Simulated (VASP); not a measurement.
## TiSi2 under strain

Aim: follow the pressure of TiSi2 through compression, expansion and shear. All runs use PBEsol. Left out of this account: at least 1 further run (self-consistent run: a reference on another mesh). The start is a computed cell from the Materials Project.

Method: PBEsol; plane waves and PAW (Ti_sv, Si), in VASP 6.6.1.

## 1. The structure

The structure is orthorhombic, space group Cmcm (No. 63). Conventional cell: a = 3.530 Å, b = 13.519 Å, c = 3.565 Å, α = 90.00°, β = 90.00°, γ = 90.00°. Nearest to Ti lie 10 Si at 2.58 to 2.81 Å. Nearest to Si lie 2 Si at 2.38 Å and 6 Ti at 2.58 to 2.81 Å. Nearest to Si lie 4 Si at 2.51 Å and 4 Ti at 2.66 to 2.67 Å. Farther neighbours are not listed.

As a file:

```xyz
6
Lattice="1.7651 -6.7593 0.0000 1.7651 6.7593 0.0000 0.0000 0.0000 3.5652" Properties=species:S:1:pos:R:3 pbc="T T T"
Ti    1.7651   -5.3653    2.6739
Ti    1.7651    5.3653    0.8913
Si    1.7651   -0.7875    2.6739
Si    1.7651    0.7875    0.8913
Si    1.7651    3.3839    2.6739
Si    1.7651   -3.3839    0.8913
```

## 2. Bands, cell as listed

The mesh alone shows little of the dispersion and can miss band extrema, so KPOINTS_OPT adds a path through the symmetry points after the self-consistent cycle. PBEsol restores the gradient expansion of exchange and is tuned for the cells of solids.

Contents of INCAR:

```
SYSTEM = TiSi2
PREC = Accurate
ENCUT = 400
EDIFF = 1E-06
NELM = 100
ISMEAR = -1
SIGMA = 0.05
LREAL = .FALSE.
ALGO = Normal
GGA = PS
NBANDS = 36
LASPH = .TRUE.
LORBIT = 11
LWAVE = .FALSE.
LCHARG = .FALSE.
KPAR = 4
```

Contents of POSCAR:

```
TiSi2
1.0
    1.7651050250     -6.7592815350      0.0000000000
    1.7651050250      6.7592815350      0.0000000000
    0.0000000000      0.0000000000      3.5651739700
Ti Si
2 4
Direct
    0.8968819200      0.1031180800      0.7500000000
    0.1031180800      0.8968819200      0.2500000000
    0.5582514500      0.4417485500      0.7500000000
    0.4417485500      0.5582514500      0.2500000000
    0.2496851800      0.7503148200      0.7500000000
    0.7503148200      0.2496851800      0.2500000000
```

Contents of KPOINTS:

```
Automatic mesh
0
Gamma
9 9 9
0 0 0
```

Contents of KPOINTS_OPT:

```
Line mode
16
Line-mode
Reciprocal
  0.00000000   0.00000000   0.00000000 GAMMA
  0.26704826   0.26704826   0.00000000 X

  0.26704826   0.26704826   0.00000000 X
  0.00000000   0.50000000   0.00000000 S

  0.00000000   0.50000000   0.00000000 S
  0.00000000   0.50000000   0.50000000 R

  0.00000000   0.50000000   0.50000000 R
  0.26704826   0.26704826   0.50000000 A

  0.26704826   0.26704826   0.50000000 A
  0.00000000   0.00000000   0.50000000 Z

  0.00000000   0.00000000   0.50000000 Z
  0.00000000   0.00000000   0.00000000 GAMMA

  0.00000000   0.00000000   0.00000000 GAMMA
 -0.50000000   0.50000000   0.00000000 Y

 -0.50000000   0.50000000   0.00000000 Y
 -0.26704826   0.73295174   0.00000000 X1

 -0.26704826   0.73295174   0.00000000 X1
 -0.26704826   0.73295174   0.50000000 A1

 -0.26704826   0.73295174   0.50000000 A1
 -0.50000000   0.50000000   0.50000000 T

 -0.50000000   0.50000000   0.50000000 T
 -0.50000000   0.50000000   0.00000000 Y

  0.00000000   0.00000000   0.50000000 Z
 -0.50000000   0.50000000   0.50000000 T
```

Potentials, in the order of the species: Ti_sv and Si (PBE family, release 64).

Command:

```bash
> mpirun -np 4 vasp_std
```

Log:

```text
[banner, memory and clock lines left out]
running    4 mpi-ranks, on    1 nodes
 distrk:  each k-point on    1 cores,    4 groups
 distr:  one band on    1 cores,    1 groups

 POSCAR found type information on POSCAR TiSi
 POSCAR found :  2 types and       6 ions
|                                                                             |
|               ----> ADVICE to this user running VASP <----                  |
|                                                                             |
|     You enforced a specific xc type in the INCAR file but a different       |
|     [... a line on the potential file left out ...]
|     I HOPE YOU KNOW WHAT YOU ARE DOING!                                     |
|                                                                             |

 LDA part: xc-table for (Slater+PW92), standard interpolation
 POSCAR, INCAR and KPOINTS ok, starting setup
 FFT: planning ... GRIDC
 FFT: planning ... GRID_SOFT
 FFT: planning ... GRID
 WAVECAR not read
 entering main loop
       N       E                     dE             d eps       ncg     rms          rms(c)
DAV:   1     0.346347129886E+03    0.34635E+03   -0.15424E+04  9024   0.985E+02
DAV:   2    -0.783239662785E+01   -0.35418E+03   -0.33807E+03  9116   0.319E+02
DAV:   3    -0.447834192057E+02   -0.36951E+02   -0.36073E+02 13840   0.919E+01
DAV:   4    -0.476427783153E+02   -0.28594E+01   -0.28208E+01 12460   0.224E+01
DAV:   5    -0.477599397666E+02   -0.11716E+00   -0.11713E+00 12640   0.406E+00    0.195E+01
DAV:   6    -0.445825674886E+02    0.31774E+01   -0.19882E+01 11824   0.342E+01    0.773E+00
DAV:   7    -0.438141451959E+02    0.76842E+00   -0.52554E+00 10756   0.185E+01    0.613E+00
DAV:   8    -0.436872870798E+02    0.12686E+00   -0.56313E-01 10684   0.592E+00    0.913E-01
DAV:   9    -0.436798692534E+02    0.74178E-02   -0.65109E-02 11228   0.186E+00    0.592E-01
DAV:  10    -0.436806784503E+02   -0.80920E-03   -0.50037E-03 11888   0.466E-01    0.196E-01
DAV:  11    -0.436806061113E+02    0.72339E-04   -0.10549E-03 12108   0.258E-01    0.543E-02
DAV:  12    -0.436805738679E+02    0.32243E-04   -0.11808E-04 11056   0.861E-02    0.150E-02
DAV:  13    -0.436805751757E+02   -0.13077E-05   -0.75518E-06 11192   0.164E-02    0.392E-03
DAV:  14    -0.436805754394E+02   -0.26370E-06   -0.21299E-06  8848   0.126E-02
   1 F= -.43680575E+02 E0= -.43674628E+02  d E =-.118953E-01
 Start KPOINTS_OPT (optional k-point list driver)
k-point batch [1-125\192]
       N       E                     dE             ncg
DAV:   1     0.101558668539E+05   -0.91924E+05     9028
DAV:   2    -0.346464056622E+05   -0.44802E+05     9132
DAV:   3    -0.394861523491E+05   -0.48397E+04    13684
DAV:   4    -0.398665189028E+05   -0.38037E+03    12152
DAV:   5    -0.398839184642E+05   -0.17400E+02    11992
DAV:   6    -0.398840447359E+05   -0.12627E+00    11848
DAV:   7    -0.398840477376E+05   -0.30017E-02    12188
DAV:   8    -0.398840477904E+05   -0.52832E-04    10660
DAV:   9    -0.398840477928E+05   -0.24114E-05     7452
DAV:  10    -0.398840477930E+05   -0.22506E-06     6204
k-point batch [126-192\192]
       N       E                     dE             ncg
DAV:   1     0.368605645553E+05   -0.62623E+05     4824
DAV:   2     0.130764442156E+05   -0.23784E+05     4916
DAV:   3     0.105534240277E+05   -0.25230E+04     7316
DAV:   4     0.103430168415E+05   -0.21041E+03     6560
DAV:   5     0.103338567077E+05   -0.91601E+01     6464
DAV:   6     0.103337921418E+05   -0.64566E-01     6416
DAV:   7     0.103337906739E+05   -0.14678E-02     6500
DAV:   8     0.103337906461E+05   -0.27810E-04     5904
DAV:   9     0.103337906450E+05   -0.10606E-05     3912
DAV:  10     0.103337906449E+05   -0.10989E-06     3408
```

The job ended after 5.1 min (4 MPI ranks of AMD EPYC 7R43, shared host; peak memory 1.7 GiB; 16 min of CPU time).

The logs omit lines about the potential files and the build; timing stands in the text.

Parts of OUTCAR (step 2):

```text
ion  position               nearest neighbor table
   1  0.897  0.103  0.750-   4 2.58   4 2.58   4 2.58   4 2.58   5 2.66   5 2.66   6 2.67   6 2.67
                             3 2.81   3 2.81
   2  0.103  0.897  0.250-   3 2.58   3 2.58   3 2.58   3 2.58   6 2.66   6 2.66   5 2.67   5 2.67
                             4 2.81   4 2.81
   3  0.558  0.442  0.750-   4 2.38   4 2.38   2 2.58   2 2.58   2 2.58   2 2.58   1 2.81   1 2.81
                             5 3.13   5 3.13
   4  0.442  0.558  0.250-   3 2.38   3 2.38   1 2.58   1 2.58   1 2.58   1 2.58   2 2.81   2 2.81
                             6 3.13   6 3.13
   5  0.250  0.750  0.750-   6 2.51   6 2.51   6 2.51   6 2.51   1 2.66   1 2.66   2 2.67   2 2.67
                             3 3.13   3 3.13
   6  0.750  0.250  0.250-   5 2.51   5 2.51   5 2.51   5 2.51   2 2.66   2 2.66   1 2.67   1 2.67
                             4 3.13   4 3.13

  LATTYP: Found a base centered orthorhombic cell.
 ALAT       =     3.5302100500
 B/A-ratio  =     3.8293934011
 C/A-ratio  =     1.0099042039

 Subroutine GETGRP returns: Found  8 space group operations
 (whereof  4 operations were pure point group operations)

The static configuration has the point symmetry C_2h.
 The point group associated with its full space group is D_2h.

 Found    125 irreducible k-points:

   k-points           NKPTS =    125   k-points in BZ     NKDIM =    125   number of bands    NBANDS=     36

   dimension x,y,z NGX =    48 NGY =   48 NGZ =   24
   dimension x,y,z NGXF=    96 NGYF=   96 NGZF=   48

   ENCUT  =  400.0 eV  29.40 Ry    5.42 a.u.  11.39 11.39  5.81*2*pi/ulx,y,z

   NELECT =      40.0000    total number of electrons

 k-points in reciprocal lattice and weights: Automatic mesh
   0.00000000  0.00000000  0.00000000       0.001
   0.11111111  0.00000000  0.00000000       0.005
   0.22222222  0.00000000  0.00000000       0.005
   0.33333333  0.00000000  0.00000000       0.005
   0.44444444  0.00000000  0.00000000       0.005
   0.11111111  0.11111111  0.00000000       0.003
   0.22222222  0.11111111  0.00000000       0.005
   0.33333333  0.11111111  0.00000000       0.005
   0.44444444  0.11111111  0.00000000       0.005
[...]
0.44444444  0.44444444  0.44444444       0.005
  -0.44444444  0.44444444  0.44444444       0.005

 average (electrostatic) potential at core
       1 -70.0787       2 -70.0787       3 -78.8912       4 -78.8912       5 -78.9734
       6 -78.9734

 E-fermi :  10.4827

 k-point     1 :       0.0000    0.0000    0.0000
  band No.  band energies     occupation
    ...
     15       7.8936      2.00000
     16       7.9179      2.00000
     17       8.2937      2.00000
     18       8.3891      2.00000
     19       8.4011      2.00000
     20      10.9397      0.00021
     21      11.1950      0.00000
     22      11.2936      0.00000
     23      11.3531      0.00000
     24      11.8210      0.00000
    ...

 k-point     2 :       0.1111    0.0000    0.0000
  band No.  band energies     occupation
    ...
     15       7.6703      2.00000
     16       7.8148      2.00000
     17       8.0379      2.00000
     18       8.8013      2.00000
     19       8.8485      2.00000
     20      10.7942      0.00393
     21      11.0489      0.00002
     22      11.3243      0.00000
     23      11.3866      0.00000
     24      11.6693      0.00000
    ...

 k-point     3 :       0.2222    0.0000    0.0000
  band No.  band energies     occupation
    ...
     16       7.8963      2.00000
     17       8.0014      2.00000
     18       9.0129      2.00000
     19       9.2323      2.00000
     20      10.1015      1.99902
     21      11.0368      0.00003
     22      11.3193      0.00000
     23      11.4229      0.00000
     24      11.6524      0.00000
     25      11.9689      0.00000
    ...

  Total       -1.2943969     -1.3819352     -0.9023238      0.0000000      0.0000000      0.0000000
  in kB      -24.3778960    -26.0265409    -16.9938272      0.0000000      0.0000000      0.0000000
  external PRESSURE =     -22.4660880 kB  Pullay stress =       0.0000000 kB

  energy-cutoff  :      400.00
  volume of cell :       85.07
      direct lattice vectors                 reciprocal lattice vectors
     1.765105025 -6.759281535  0.000000000     0.283269263 -0.073972359  0.000000000
     1.765105025  6.759281535  0.000000000     0.283269263  0.073972359  0.000000000
     0.000000000  0.000000000  3.565173970     0.000000000  0.000000000  0.280491221

 POSITION                                       TOTAL-FORCE (eV/Angst)
 -----------------------------------------------------------------------------------
      1.76511     -5.36527      2.67388         0.000000     -0.016905     -0.000000
      1.76511      5.36527      0.89129         0.000000      0.016905     -0.000000
      1.76511     -0.78748      2.67388         0.000000     -0.195096      0.000000
      1.76511      0.78748      0.89129         0.000000      0.195096      0.000000
      1.76511      3.38390      2.67388         0.000000      0.003791     -0.000000
      1.76511     -3.38390      0.89129         0.000000     -0.003791      0.000000
 -----------------------------------------------------------------------------------
    total drift:                                0.000000     -0.000000     -0.000000

  FREE ENERGIE OF THE ION-ELECTRON SYSTEM (eV)
  ---------------------------------------------------
  free  energy   TOTEN  =       -43.6805754394 eV

  energy  without entropy=      -43.6686801683  energy(sigma->0) =      -43.67462780

 total charge
# of ion       s       p       d       tot
------------------------------------------
    1        2.162   6.143   2.108  10.413
    2        2.162   6.143   2.108  10.413
    3        0.769   0.917   0.000   1.686
    4        0.769   0.917   0.000   1.686
    5        0.749   0.886   0.000   1.635
    6        0.749   0.886   0.000   1.635
--------------------------------------------------
tot          7.361  15.892   4.215  27.469

[... 3 further parts left out ...]
```

The PAW data sets were made with PBE, which is usual practice but a small mismatch for other functionals. At this level the cell is under a tension of 2.2 GPa, so at these settings it is away from equilibrium.

Numbers from this step:

```
SCF cycles                             : 14
electrons                              : 40
bands                                  : 36
irreducible k-points                   : 125
symmetry operations                    : 8
free energy (TOTEN)                    : -43.68 eV
energy at zero smearing                : -43.67 eV
Fermi energy                           : 10.48 eV
pressure                               : -2.247 GPa
metallic, judged on the points sampled : yes
```

The electronic bands at the labelled points (eV, zero at the Fermi level; # counts the bands kept in this run):

```csv
point,#9,#10,#11,#12,#13,#14,#15,#16
Γ,-2.19,-2.09,-2.08,0.46,0.71,0.81,0.87,1.34
0.47 of the way,-2.33,-1.61,-1.36,-0.57,0.72,0.78,1.00,1.10
X,-1.75,-1.14,-0.81,-0.75,-0.23,1.14,1.40,1.53
0.53 of the way,-1.69,-1.33,-0.74,-0.73,-0.34,1.15,1.56,1.59
S,-1.68,-1.48,-0.70,-0.58,-0.56,1.16,1.47,1.63
0.53 of the way,-3.61,-2.78,-1.82,-1.80,0.89,1.16,1.67,1.87
R,-3.23,-3.23,-2.46,-2.46,1.73,1.73,1.85,1.85
0.53 of the way,-3.32,-3.32,-2.41,-2.41,1.75,1.75,1.86,1.86
A,-3.37,-3.37,-2.38,-2.38,1.77,1.77,1.85,1.85
0.53 of the way,-2.87,-2.87,-1.37,-1.37,0.50,0.50,1.74,1.74
Z,-1.66,-1.66,-0.05,-0.05,0.83,0.83,1.47,1.47
0.53 of the way,-1.96,-1.88,-0.65,-0.34,0.22,0.36,1.40,1.71
Γ,-2.19,-2.09,-2.08,0.46,0.71,0.81,0.87,1.34
0.47 of the way,-2.38,-2.03,-1.32,0.42,0.68,0.81,0.86,0.95
Y,-2.56,-1.95,-1.21,0.38,0.63,0.73,0.91,1.13
0.47 of the way,-2.69,-1.61,-0.35,-0.18,0.02,0.18,1.08,1.75
X1,-1.75,-1.14,-0.81,-0.75,-0.23,1.14,1.40,1.53
0.47 of the way,-2.93,-2.91,-1.77,-1.56,0.75,1.24,1.64,1.85
A1,-3.37,-3.37,-2.38,-2.38,1.77,1.77,1.85,1.85
0.47 of the way,-3.06,-3.06,-2.44,-2.44,1.69,1.69,1.78,1.78
T,-2.05,-2.05,-0.89,-0.89,0.45,0.45,1.64,1.64
0.47 of the way,-2.09,-1.85,-1.13,-0.32,0.43,0.73,0.98,1.44
Y,-2.56,-1.95,-1.21,0.38,0.63,0.73,0.91,1.13
jump to Z,-1.66,-1.66,-0.05,-0.05,0.83,0.83,1.47,1.47
0.47 of the way,-2.12,-2.12,-0.47,-0.47,0.61,0.61,1.63,1.63
T,-2.05,-2.05,-0.89,-0.89,0.45,0.45,1.64,1.64
```

Of the projections kept (Ti, Si), the largest for each band there, as a share of the weight inside these atoms' spheres; weight between the spheres isn't counted:

```
point       #9      #10      #11      #12      #13      #14      #15      #16
    Γ  Ti 0.84  Ti 0.58  Si 0.52  Ti 1.00  Si 0.75  Ti 1.00  Ti 0.99  Ti 0.59
    X  Ti 0.63  Ti 0.78  Ti 0.90  Ti 0.78  Ti 0.76  Ti 0.50  Ti 0.55  Ti 0.96
    S  Ti 0.69  Ti 0.64  Ti 0.91  Ti 0.54  Ti 0.88  Si 0.61  Si 0.76  Ti 0.95
    R  Si 0.58  Si 0.58  Ti 0.64  Ti 0.64  Ti 0.97  Ti 0.97  Ti 0.99  Ti 0.99
    A  Si 0.62  Si 0.62  Ti 0.64  Ti 0.64  Ti 0.98  Ti 0.98  Ti 0.99  Ti 0.99
    Z  Ti 0.85  Ti 0.85  Ti 0.76  Ti 0.76  Ti 0.52  Ti 0.52  Ti 0.62  Ti 0.62
```

Force by atom:

```
atom  x (eV/Å)  y (eV/Å)  z (eV/Å)   size
 Ti1     0.000    -0.017     0.000  0.017
 Ti2     0.000     0.017     0.000  0.017
 Si3     0.000    -0.195     0.000  0.195
 Si4     0.000     0.195     0.000  0.195
 Si5     0.000     0.004     0.000  0.004
 Si6     0.000    -0.004     0.000  0.004
```

There is no gap at this level.

[end of part 1 of 4]

[Lines on the potential files, build, host, timing and source positions are cut from VASP's logs without a mark.]

[Logs are printed without paths, hosts, clocks, repeated set-up lines and the standing remarks that a program may print on its own settings, such as how far it seeks lower states.]

[Hosts, paths, dates, database ids (printed as entryN), source tags and the programs' standing remarks are cut or masked in the printed files.]

[A measured line is paired with the nearest computed mode of its activity, which favours agreement.]

[In band tables of VASP the shares of atoms and orbitals are scaled to a sum of 1 inside the atoms' spheres.]
